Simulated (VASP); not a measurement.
# La4Gd3Al16 (a cell with a defect) in VASP: single point with PBEsol

Aim: the single point of La4Gd3Al16 (a cell with a defect) with PBEsol.

Program: VASP 6.6.1. These are calculated values, not measurements. Logs are shortened: lines on timing, memory, paths and dates and some standing lists are left out, and cuts for length are marked.

**1. The cell of the first run**

The cell holds a defect, 23 atoms: a = 7.954 Å, b = 7.954 Å, c = 7.954 Å, α = 90.00°, β = 90.00°, γ = 90.00°.

**2. Single point, PBEsol, collinear spin, ferromagnetic start**

INCAR reads:

```
SYSTEM = La4Gd3Al16
PREC = Accurate
ENCUT = 520
EDIFF = 1E-6
ISMEAR = 0
SIGMA = 0.05
LREAL = Auto
LASPH = .True.
NELM = 150
ALGO = Normal
ISIF = 2
LWAVE = .False.
LCHARG = .False.
ISPIN = 2
MAGMOM = 0 0 0 0 0 0 0 0 0 0 0 0 0 0 0 0 7.84 7.84 7.84 0 0 0 0
LORBIT = 11
LMAXMIX = 6
GGA = PS
NBANDS = 94
KPAR = 8
```

KPOINTS reads:

```
Automatic mesh
0
Gamma
  3 3 3
  0 0 0
```

POSCAR reads:

```
La4Gd3Al16
1.0
    7.9540688701      0.0000000000      0.0000000000
    0.0000000000     -7.9540688701      0.0000000000
    0.0000000000      0.0000000000     -7.9540688701
Al Gd La
16 3 4
Direct
    0.3793540738      0.8669596087      0.1199677092
    0.8666304829      0.3796544740      0.1199616326
    0.8725795656      0.8728680989      0.6267456353
    0.3793480853      0.3796752332      0.6326815912
    0.3793473273      0.1201713630      0.8667489735
    0.8725686949      0.6269292507      0.8726904923
    0.8666245549      0.1201527603      0.3794643026
    0.3793388688      0.6328880785      0.3794705302
    0.6266278506      0.8728781451      0.8726923470
    0.1198456123      0.3796606347      0.8667516141
    0.1198440724      0.8669527628      0.3794732114
    0.6325609597      0.3796752786      0.3794694157
    0.6325586291      0.1201736669      0.1199599070
    0.1198438017      0.6328798664      0.1199751429
    0.1198395983      0.1201672689      0.6326707173
    0.6266218357      0.6269362902      0.6267502727
    0.7496002675      0.7499099285      0.2497147419
    0.7496013962      0.2499127191      0.7497090560
    0.2495868555      0.7499138729      0.7497310758
    0.0161775236      0.0164905776      0.0162943025
    0.4830152222      0.4833373837      0.0163049421
    0.4830224660      0.0164944450      0.4831457901
    0.0161754325      0.4833281053      0.4831332054
```

Potentials or basis: VASP PAW PBE potentials, release 64 (Al, Gd, La).

Started as:

```sh
$ cat potpaw_PBE.64/Al/POTCAR potpaw_PBE.64/Gd/POTCAR potpaw_PBE.64/La/POTCAR > POTCAR
$ mpirun -np 8 vasp_std > vasp.out
```

OUTCAR:

```text
SYSTEM = La4Gd3Al16
   PREC = Accurate
   ENCUT = 520
   EDIFF = 1E-6
   ISMEAR = 0
   LREAL = Auto
   LASPH = .True.
   NELM = 150
   ISIF = 2
   ISPIN = 2
   LORBIT = 11
   GGA = PS

 ion  position               nearest neighbor table
   1  0.379  0.867  0.120-   8 2.78  14 2.78   9 2.78  13 2.85   5 2.85  11 2.92  20 3.23  22 3.23
                            19 3.26  17 3.26  21 3.27
   2  0.867  0.380  0.120-  13 2.78  12 2.78   6 2.78  10 2.85  14 2.85   7 2.92  20 3.23  23 3.23
                            18 3.26  17 3.26  21 3.27
   3  0.873  0.873  0.627-   6 2.77  16 2.77   9 2.77  11 2.78  15 2.78   7 2.78  19 3.30  17 3.30
                            18 3.30  23 3.49  20 3.49  22 3.49
   4  0.379  0.380  0.633-   5 2.78  10 2.78  16 2.78   8 2.85  12 2.85  15 2.92  23 3.23  22 3.23
                            19 3.26  18 3.26  21 3.27
   5  0.379  0.120  0.867-   4 2.78  15 2.78   9 2.78  13 2.85   1 2.85  10 2.92  21 3.23  20 3.23
                            18 3.26  19 3.26  22 3.27
   6  0.873  0.627  0.873-   3 2.77  16 2.77   9 2.77  10 2.78   2 2.78  14 2.78  18 3.30  19 3.30
                            17 3.30  21 3.49  23 3.49  20 3.49
   7  0.867  0.120  0.379-  13 2.78  12 2.78   3 2.78  11 2.85  15 2.85   2 2.92  20 3.23  23 3.23
                            17 3.26  18 3.26  22 3.27
   8  0.379  0.633  0.379-  11 2.78   1 2.78  16 2.78   4 2.85  12 2.85  14 2.92  23 3.23  21 3.23
                            19 3.26  17 3.26  22 3.27
   9  0.627  0.873  0.873-  16 2.77   6 2.77   3 2.77   1 2.78  13 2.78   5 2.78  17 3.30  19 3.30
[... 15 lines left out ...]
  17  0.750  0.750  0.250-  12 3.26  14 3.26   7 3.26  11 3.26   1 3.26   2 3.26   8 3.26  13 3.26
                             9 3.30   6 3.30   3 3.30  16 3.30  21 3.53  23 3.53  20 3.53  22 3.53
  18  0.750  0.250  0.750-  15 3.26   7 3.26  12 3.26  10 3.26   2 3.26  13 3.26   5 3.26   4 3.26
                             6 3.30  16 3.30   9 3.30   3 3.30  22 3.53  23 3.53  20 3.53  21 3.53
  19  0.250  0.750  0.750-  14 3.26  10 3.26   1 3.26   4 3.26   5 3.26  11 3.26   8 3.26  15 3.26
                             3 3.30   6 3.30   9 3.30  16 3.30  20 3.53  21 3.53  23 3.53  22 3.53
  20  0.016  0.016  0.016-   2 3.23  10 3.23   7 3.23   1 3.23   5 3.23  11 3.23  14 3.27  13 3.27
                            15 3.27   9 3.49   3 3.49   6 3.49  19 3.53  17 3.53  18 3.53
  21  0.483  0.483  0.016-  13 3.23  12 3.23   8 3.23   5 3.23  14 3.23  10 3.23   2 3.27   1 3.27
                             4 3.27   9 3.49   6 3.49  16 3.49  17 3.53  19 3.53  18 3.53
  22  0.483  0.016  0.483-   1 3.23  15 3.23  11 3.23   4 3.23  12 3.23  13 3.23   7 3.27   5 3.27
                             8 3.27   9 3.49  16 3.49   3 3.49  18 3.53  17 3.53  19 3.53
  23  0.016  0.483  0.483-  15 3.23  14 3.23   8 3.23   4 3.23   2 3.23   7 3.23  12 3.27  10 3.27
                            11 3.27   3 3.49   6 3.49  16 3.49  18 3.53  17 3.53  19 3.53

  LATTYP: Found a simple cubic cell.
 ALAT       =     7.9540688701

  Lattice vectors:
[... 228 lines left out ...]
 fundamental gap:      0.0202352542
 Fermi energy:         6.5874937901

 spin component 1

 k-point     1 :       0.0000    0.0000    0.0000
  band No.  band energies     occupation
      1     -38.1605      1.00000
      2     -38.1602      1.00000
      3     -38.1600      1.00000
      4     -25.5638      1.00000
      5     -25.5630      1.00000
      6     -25.5629      1.00000
[... 1221 lines left out ...]
     84       6.7638      0.00000
     85       6.8458      0.00000
 Fermi energy:         6.5874937901

 spin component 2

 k-point     1 :       0.0000    0.0000    0.0000
  band No.  band energies     occupation
      1     -35.0233      1.00000
      2     -35.0230      1.00000
      3     -35.0227      1.00000
      4     -25.5624      1.00000
      5     -25.5616      1.00000
      6     -25.5615      1.00000
[... 1221 lines left out ...]
     84       7.5313      0.00000
     85       7.5466      0.00000
 [bands above 85 left out]

------------------------ aborting loop because EDIFF is reached ----------------------------------------

  FORCE on cell =-STRESS in cart. coord.  units (eV):
  Direction    XX          YY          ZZ          XY          YZ          ZX
  --------------------------------------------------------------------------------------
  -------------------------------------------------------------------------------------
  Total       -1.2642172     -1.2574838     -1.2620832      0.0008016     -0.0023236      0.0043781
  in kB       -4.0249847     -4.0035471     -4.0181905      0.0025521     -0.0073978      0.0139389
  external PRESSURE =      -4.0155741 kB  Pullay stress =       0.0000000 kB

 VOLUME and BASIS-vectors are now :
 -----------------------------------------------------------------------------
  energy-cutoff  :      520.00
  volume of cell :      503.23
      direct lattice vectors                 reciprocal lattice vectors
     7.954068870  0.000000000  0.000000000     0.125721818  0.000000000  0.000000000
     0.000000000 -7.954068870  0.000000000     0.000000000 -0.125721818  0.000000000
     0.000000000  0.000000000 -7.954068870     0.000000000  0.000000000 -0.125721818

 POSITION                                       TOTAL-FORCE (eV/Angst)
 -----------------------------------------------------------------------------------
      3.01741     -6.89586     -0.95423         0.001349     -0.001370      0.003076
      6.89324     -3.01980     -0.95418         0.000926     -0.002324      0.001255
      6.94056     -6.94285     -4.98518        -0.001330      0.001445     -0.002397
      3.01736     -3.01996     -5.03239         0.002293     -0.002857      0.001843
      3.01735     -0.95585     -6.89418         0.001819      0.002668     -0.000654
      6.94047     -4.98664     -6.94144        -0.001019     -0.001308      0.000712
[... 15 lines left out ...]
      3.84199     -0.13120     -3.84297         0.002315      0.002993     -0.002391
      0.12866     -3.84443     -3.84287        -0.002212     -0.002557     -0.002749
 -----------------------------------------------------------------------------------
    total drift:                               -0.009053     -0.004926      0.007936

  FREE ENERGIE OF THE ION-ELECTRON SYSTEM (eV)
  ---------------------------------------------------
  free  energy   TOTEN  =      -132.9483166340 eV

  energy  without entropy=     -132.9339342701  energy(sigma->0) =     -132.94112545

 total charge

# of ion       s       p       d       f       tot
--------------------------------------------------
    1        0.429   0.369   0.000   0.000   0.797
    2        0.429   0.369   0.000   0.000   0.797
    3        0.418   0.375   0.000   0.000   0.794
    4        0.429   0.369   0.000   0.000   0.797
    5        0.429   0.369   0.000   0.000   0.797
    6        0.418   0.375   0.000   0.000   0.794
[... 15 lines left out ...]
   22        2.048   5.598   0.888   0.105   8.639
   23        2.048   5.598   0.888   0.105   8.639
--------------------------------------------------
tot         21.111  45.041   5.372  21.417  92.942

 magnetization (x)

# of ion       s       p       d       f       tot
--------------------------------------------------
    1       -0.003  -0.003   0.000   0.000  -0.006
    2       -0.003  -0.003   0.000   0.000  -0.006
    3       -0.004  -0.004   0.000   0.000  -0.008
    4       -0.003  -0.003   0.000   0.000  -0.006
    5       -0.003  -0.003   0.000   0.000  -0.006
    6       -0.004  -0.004   0.000   0.000  -0.008
[... 15 lines left out ...]
   22        0.001   0.002  -0.001  -0.001   0.000
   23        0.001   0.002  -0.001  -0.001   0.000
--------------------------------------------------
tot         -0.055  -0.242   0.366  20.350  20.418
```

OSZICAR:

```text
N       E                     dE             d eps       ncg     rms          rms(c)
DAV:   1     0.176094160659E+04    0.17609E+04   -0.41986E+04  7564   0.468E+03
DAV:   2     0.622011006961E+03   -0.11389E+04   -0.10355E+04  8624   0.924E+02
[... 13 lines left out ...]
DAV:  85    -0.132948315016E+03    0.43190E-06   -0.36435E-05  9192   0.811E-02    0.262E-01
DAV:  86    -0.132948319097E+03   -0.40817E-05   -0.30347E-05  7144   0.753E-02    0.287E-01
DAV:  87    -0.132948320069E+03   -0.97115E-06   -0.10983E-05  5840   0.363E-02    0.227E-01
DAV:  88    -0.132948318454E+03    0.16147E-05   -0.14979E-06  4572   0.337E-02    0.199E-01
DAV:  89    -0.132948316362E+03    0.20917E-05   -0.12192E-05  6216   0.311E-02    0.101E-01
DAV:  90    -0.132948316634E+03   -0.27191E-06   -0.55121E-06  5040   0.315E-02
   1 F= -.13294832E+03 E0= -.13294113E+03  d E =-.143824E-01  mag=    21.3458
```

stdout:

```text
POSCAR found type information on POSCAR AlGdLa
 POSCAR found :  3 types and      23 ions
 scaLAPACK will be used
 -----------------------------------------------------------------------------
|                                                                             |
|           W    W    AA    RRRRR   N    N  II  N    N   GGGG   !!!           |
|           W    W   A  A   R    R  NN   N  II  NN   N  G    G  !!!           |
[... 21 lines left out ...]
 -----------------------------------------------------------------------------

 LDA part: xc-table for (Slater+PW92), standard interpolation
 POSCAR, INCAR and KPOINTS ok, starting setup
 FFT: planning ... GRIDC
 FFT: planning ... GRID_SOFT
 FFT: planning ... GRID
 WAVECAR not read
 entering main loop
```

Run time: 42 min. Hardware: 8 MPI ranks of Intel Xeon Platinum 8259CL at 2.50GHz (Skylake/Cascade Lake), shared host; peak memory 1.3 GiB.

Results:

| Item | Value |
| --- | --- |
| Free energy | -132.9483 eV |
| Pressure | -0.4 GPa |
| Largest force | 0.004 eV/Å |
| Net moment | 21.35 μB per cell |
| Site moments | Al -0.01; Gd +6.84; La +0.00 μB |
| Valence electrons inside the program's atomic spheres | Al 0.80, 0.79 (each value once); Gd 15.21; La 8.64 |

Forces on the atoms (eV/Å):
```
Al   0.001 -0.001  0.003
Al   0.001 -0.002  0.001
Al  -0.001  0.001 -0.002
Al   0.002 -0.003  0.002
Al   0.002  0.003 -0.001
Al  -0.001 -0.001  0.001
Al   0.001  0.003 -0.002
Al   0.002  0.001 -0.003
Al   0.001  0.001  0.000
Al  -0.001 -0.003 -0.001
Al  -0.002 -0.002 -0.001
Al  -0.002 -0.002 -0.001
Al  -0.002  0.002  0.002
Al  -0.001  0.001  0.002
Al  -0.002  0.001  0.002
Al   0.001  0.000 -0.001
Gd   0.000  0.000  0.000
Gd   0.000  0.001  0.000
Gd   0.000  0.000  0.000
La  -0.002  0.003  0.002
La   0.002 -0.002  0.003
La   0.002  0.003 -0.002
La  -0.002 -0.003 -0.003
```

Caveat: the PAW data sets were made with another functional, which shifts forces and pressure a little; spin-orbit coupling is left out, which moves the levels of the heavy elements; semilocal functionals describe open f shells poorly, which spoils levels, moments and volumes. The state reached can hang on the start; a lower one may exist.
